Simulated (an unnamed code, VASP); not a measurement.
# Cross-check of GeSe between VASP and the unnamed code, part 2 of 2

One calculation is typed for both programs; each brings its own data sets. How far apart do they land? Of the first pair: The structure shown is the start of the unnamed-code relaxation below; VASP solves that cell, so the two are compared at the walk's first step.

VASP 6.6.1 and the unnamed code.

So far: Set-up; the unnamed code: relaxation, PBE with D3(BJ); VASP: single point, PBE with D3(BJ), start cell, pair 1.

## 3. VASP: single point, PBE with D3(BJ), start cell, pair 1 (continued)

Level of this step: PBE with D3(BJ); plane waves and PAW (Ge_d, Se) (VASP).

Numbers of over 12 decimals in the logs are rounded to 6 here.

From OUTCAR (step 3):

```text
ion  position               nearest neighbor table
   1  0.122  0.750  0.881-   6 2.59   8 2.60   8 2.60
   2  0.622  0.750  0.619-   5 2.59   7 2.60   7 2.60
   3  0.378  0.250  0.381-   8 2.59   6 2.60   6 2.60
   4  0.878  0.250  0.119-   7 2.59   5 2.60   5 2.60
   5  0.854  0.750  0.501-   2 2.59   4 2.60   4 2.60
   6  0.354  0.750  0.999-   1 2.59   3 2.60   3 2.60
   7  0.646  0.250  0.001-   4 2.59   2 2.60   2 2.60
   8  0.146  0.250  0.499-   3 2.59   1 2.60   1 2.60

  LATTYP: Found a simple orthorhombic cell.
 ALAT       =     3.8377840000
 B/A-ratio  =     1.1890041232
 C/A-ratio  =     2.8423532955

 Subroutine GETGRP returns: Found  8 space group operations
 (whereof  2 operations were pure point group operations)

The static configuration has the point symmetry S_2 .
 The point group associated with its full space group is D_2h.

 Found     75 irreducible k-points:

   k-points           NKPTS =     75   k-points in BZ     NKDIM =     75   number of bands    NBANDS=     49

   dimension x,y,z NGX =    72 NGY =   28 NGZ =   30
   dimension x,y,z NGXF=   144 NGYF=   56 NGZF=   60

   ENCUT  =  410.0 eV  30.13 Ry    5.49 a.u.  18.01  6.34  7.53*2*pi/ulx,y,z

   NELECT =      80.0000    total number of electrons

 k-points in reciprocal lattice and weights: Automatic mesh
   0.00000000  0.00000000  0.00000000       0.004
   0.25000000  0.00000000  0.00000000       0.008
   0.50000000  0.00000000  0.00000000       0.004
   0.00000000  0.12500000  0.00000000       0.008
   0.25000000  0.12500000  0.00000000       0.016
   0.50000000  0.12500000  0.00000000       0.008
   0.00000000  0.25000000  0.00000000       0.008
   0.25000000  0.25000000  0.00000000       0.016
   0.50000000  0.25000000  0.00000000       0.008
[...]
0.25000000  0.50000000  0.50000000       0.008
   0.50000000  0.50000000  0.50000000       0.004

 average (electrostatic) potential at core
       1 -75.2505       2 -75.2504       3 -75.2505       4 -75.2505       5 -54.2710
       6 -54.2710       7 -54.2710       8 -54.2711

 E-fermi :   4.3270

 k-point     1 :       0.0000    0.0000    0.0000
  band No.  band energies     occupation
    ...
     36       2.1300      2.00000
     37       2.7713      2.00000
     38       3.0472      2.00000
     39       3.0782      2.00000
     40       3.8639      2.00000
     41       4.8468      0.00000
     42       6.5800      0.00000
     43       6.6587      0.00000
     44       6.7135      0.00000
     45       6.9597      0.00000
    ...

 k-point     2 :       0.2500    0.0000    0.0000
  band No.  band energies     occupation
    ...
     36       2.2358      2.00000
     37       2.5187      2.00000
     38       2.6927      2.00000
     39       3.1994      2.00000
     40       3.7837      2.00000
     41       5.5305      0.00000
     42       6.4128      0.00000
     43       6.5533      0.00000
     44       6.7180      0.00000
     45       7.1443      0.00000
    ...

 k-point     3 :       0.5000    0.0000    0.0000
  band No.  band energies     occupation
    ...
     36       1.9615      2.00000
     37       2.4864      2.00000
     38       2.4865      2.00000
     39       3.5243      2.00000
     40       3.5243      2.00000
     41       6.3299      0.00000
     42       6.3299      0.00000
     43       6.4627      0.00000
     44       6.4627      0.00000
     45       7.4259      0.00000
    ...

 Edisp (eV)   -2.84151

  Total      -0.73362    -1.07604    -2.03754     0.00000     0.00000     0.00000
  in kB      -6.15288    -9.02476   -17.08884     0.00000     0.00000     0.00000
  external pressure =      -10.76 kB  Pullay stress =        0.00 kB

  energy-cutoff  :      410.00
  volume of cell :      191.03
      direct lattice vectors                 reciprocal lattice vectors
    10.908338000  0.000000000  0.000000000     0.091672994  0.000000000  0.000000000
     0.000000000  3.837784000  0.000000000     0.000000000  0.260567036  0.000000000
     0.000000000  0.000000000  4.563141000     0.000000000  0.000000000  0.219147293

 POSITION                                       TOTAL-FORCE (eV/Angst)
 -----------------------------------------------------------------------------------
      1.32880      2.87834      4.01836         0.013271      0.000000     -0.061718
      6.78297      2.87834      2.82635         0.013271      0.000000      0.061718
      4.12537      0.95945      1.73679        -0.013271      0.000000     -0.061718
      9.57954      0.95945      0.54478        -0.013271      0.000000      0.061718
      9.31596      2.87834      2.28521        -0.003464      0.000000     -0.060056
      3.86179      2.87834      4.55950        -0.003464      0.000000      0.060056
      7.04655      0.95945      0.00364         0.003464      0.000000     -0.060056
      1.59238      0.95945      2.27793         0.003464      0.000000      0.060056
 -----------------------------------------------------------------------------------
    total drift:                                0.000660      0.000003      0.000138

  FREE ENERGIE OF THE ION-ELECTRON SYSTEM (eV)
  ---------------------------------------------------
  free  energy   TOTEN  =       -36.6967783668 eV

  energy  without entropy=      -36.6967783668  energy(sigma->0) =      -36.69677837

 total charge
# of ion       s       p       d       tot
------------------------------------------
    1        1.312   0.791  10.019  12.122
    2        1.312   0.791  10.019  12.122
    3        1.312   0.791  10.019  12.122
    4        1.312   0.791  10.019  12.122
    5        1.475   2.305   0.032   3.811
    6        1.475   2.305   0.032   3.811
    7        1.475   2.305   0.032   3.811
    8        1.475   2.305   0.032   3.811
--------------------------------------------------
tot         11.149  12.382  40.202  63.734

[... 3 further parts left out ...]
```

The run ends at a pressure of -1.08 GPa, with forces up to 0.063 eV/Å.

## 4. Comparison

Known differences besides the potentials themselves: the data sets hold 120 valence electrons in the unnamed code (on its PAW soft_1 files) and 80 in VASP; the cutoff is 420 eV in the unnamed code and 410 eV in VASP. Total energies have different zeros and are not compared.

Forces (eV/Å; atoms numbered as in POSCAR):

```
atom        unnamed x, y, z           VASP x, y, z
 Ge1   0.027, 0.000, -0.073   0.013, 0.000, -0.062
 Ge2    0.027, 0.000, 0.073    0.013, 0.000, 0.062
 Ge3  -0.027, 0.000, -0.073  -0.013, 0.000, -0.062
 Ge4   -0.027, 0.000, 0.073   -0.013, 0.000, 0.062
 Se5  -0.011, 0.000, -0.071  -0.003, 0.000, -0.060
 Se6   -0.011, 0.000, 0.071   -0.003, 0.000, 0.060
 Se7   0.011, 0.000, -0.071   0.003, 0.000, -0.060
 Se8    0.011, 0.000, 0.071    0.003, 0.000, 0.060
```

The forces differ by 8.9 meV/Å r.m.s., which is 25.1 % of the r.m.s. force of 0.036 eV/Å (both taken over all components).

## 5. The unnamed code: relaxation, PBE with D3(BJ)

This run makes the geometry at which the two programs are then compared. The cell compared in this pair holds 189.75 Å³, against 191.03 Å³ for the pair before.

The structure compared here is the end of the unnamed-code relaxation.

This is the run of step 2 again, met here at its other cell.

## 6. VASP: single point, PBE with D3(BJ), cell relaxed in part, pair 2

The same cell, functional, mesh and smearing now go to VASP, with its own data sets.

Input file INCAR:

```
SYSTEM = GeSe
PREC = Accurate
ENCUT = 500
EDIFF = 1E-06
NELM = 120
ISMEAR = 0
SIGMA = 0.02
LREAL = .FALSE.
ALGO = Normal
GGA = PE
IVDW = 12
NBANDS = 49
LORBIT = 11
LWAVE = .FALSE.
LCHARG = .FALSE.
ISIF = 2
LASPH = .TRUE.
GGA_COMPAT = .FALSE.
EFERMI = MIDGAP
KPAR = 2
```

Input file POSCAR:

```
GeSe
1.0
   10.8831871304      0.0000000000      0.0000000000
    0.0000000000      3.8208155383      0.0000000000
    0.0000000000      0.0000000000      4.5631408076
Ge Se
4 4
Direct
    0.1212054853      0.7500000000      0.8780176818
    0.6212054853      0.7500000000      0.6219823182
    0.3787945147      0.2500000000      0.3780176818
    0.8787945147      0.2500000000      0.1219823182
    0.8537574891      0.7500000000      0.5001472897
    0.3537574891      0.7500000000      0.9998527103
    0.6462425109      0.2500000000      0.0001472897
    0.1462425109      0.2500000000      0.4998527103
```

Input file KPOINTS:

```
Automatic mesh
0
Gamma
4 8 8
0 0 0
```

Potentials, in the order of the species: Ge_d and Se (PBE family, release 64).

On the command line:

```
mpirun -np 2 vasp_std
```

Log:

```text
[... set-up lines as in an earlier step ...]
 entering main loop
       N       E                     dE             d eps       ncg     rms          rms(c)
DAV:   1     0.902343143367E+03    0.90234E+03   -0.35547E+04  9263   0.336E+03
DAV:   2     0.144866160400E+03   -0.75748E+03   -0.72672E+03  7358   0.946E+02
DAV:   3    -0.203677689667E+02   -0.16523E+03   -0.15806E+03  8586   0.225E+02
DAV:   4    -0.337800103645E+02   -0.13412E+02   -0.13157E+02  8777   0.707E+01
[...]
DAV:  11    -0.338518118586E+02   -0.33376E-04   -0.59458E-05  9646   0.564E-02    0.123E-02
DAV:  12    -0.338518080741E+02    0.37845E-05   -0.12233E-05  7638   0.194E-02    0.338E-03
DAV:  13    -0.338518086007E+02   -0.52658E-06   -0.24750E-06  6201   0.908E-03
   1 F= -.36702402E+02 E0= -.36702402E+02  d E =0.000000E+00
```

Parts of OUTCAR (step 6):

```text
 Edisp (eV)   -2.85059

  Total       0.01861     0.01454    -0.91389     0.00000     0.00000     0.00000
  in kB       0.15717     0.12280    -7.71669     0.00000     0.00000     0.00000
  external pressure =       -2.48 kB  Pullay stress =        0.00 kB

 POSITION                                       TOTAL-FORCE (eV/Angst)
 -----------------------------------------------------------------------------------
      1.31910      2.86561      4.00652        -0.013926     -0.000000      0.013525
      6.76070      2.86561      2.83819        -0.013926      0.000000     -0.013525
      4.12249      0.95520      1.72495         0.013926     -0.000000      0.013525
      9.56409      0.95520      0.55662         0.013926      0.000000     -0.013525
      9.29160      2.86561      2.28224         0.006166     -0.000000      0.012353
      3.85001      2.86561      4.56247         0.006166     -0.000000     -0.012353
      7.03318      0.95520      0.00067        -0.006166     -0.000000      0.012353
      1.59158      0.95520      2.28090        -0.006166     -0.000000     -0.012353
 -----------------------------------------------------------------------------------
    total drift:                               -0.000000      0.000000      0.000000

  FREE ENERGIE OF THE ION-ELECTRON SYSTEM (eV)
  ---------------------------------------------------
  free  energy   TOTEN  =       -36.7024022680 eV

  energy  without entropy=      -36.7024022680  energy(sigma->0) =      -36.70240227

[... 1 part as in an earlier step ...]

[... 2 further parts left out ...]
[key lines of the parts left out:]
E-fermi :   4.4128
```

The run ends at a pressure of -0.25 GPa, with forces up to 0.019 eV/Å.

## 7. Side by side

What differs besides the data sets and the points named for the pairs above, as far as they apply: the data sets hold 120 valence electrons in the unnamed code (on its PAW soft_1 files) and 80 in VASP; the cutoff is 420 eV in the unnamed code and 500 eV in VASP; the unnamed code's pressure holds a Pulay correction, VASP's none. Total energies have different zeros and are not compared.

Compared:

```
              quantity  unnamed  VASP  difference
        pressure (GPa)   -0.26  -0.25       -0.02
gap on the k mesh (eV)   0.921  0.915      +0.006
```

The largest component of a force difference here is 14 meV/Å. A gap on the mesh is an upper bound, since the band edges may lie between its points.

## 8. What came out

```json
{
 "r.m.s. force difference (single point, PBE with D3(BJ), start cell, pair 1)": "8.9 meV/Å",
 "difference in gap on the k mesh (single point, PBE with D3(BJ), cell relaxed in part, pair 2)": "0.0059 eV",
 "r.m.s. force difference (single point, PBE with D3(BJ), cell relaxed in part, pair 2)": "9.5 meV/Å"
}
```

What this shows: The r.m.s. force difference is 9.5 meV/Å (single point, PBE with D3(BJ), cell relaxed in part, pair 2), within the 12 meV/Å picked in this series as the mark of a large difference. The data sets hold unlike numbers of valence electrons (120 in the unnamed code and 80 in VASP), so part of the differences may come from the potentials. 1 further pair of this series is not shown here. Such differences can come from data sets, numerical settings and the points named under the comparisons, not from the functional's error against experiment.

[Lines on the potential files, build, host, timing and source positions are cut from VASP's logs without a mark.]

[Logs are printed without paths, hosts, clocks, repeated set-up lines and the standing remarks that a program may print on its own settings, such as how far it seeks lower states.]

[Hosts, paths, dates, database ids (printed as entryN), source tags and the programs' standing remarks are cut or masked in the printed files.]

[VASP runs that did not converge can be left out without a line of their own.]
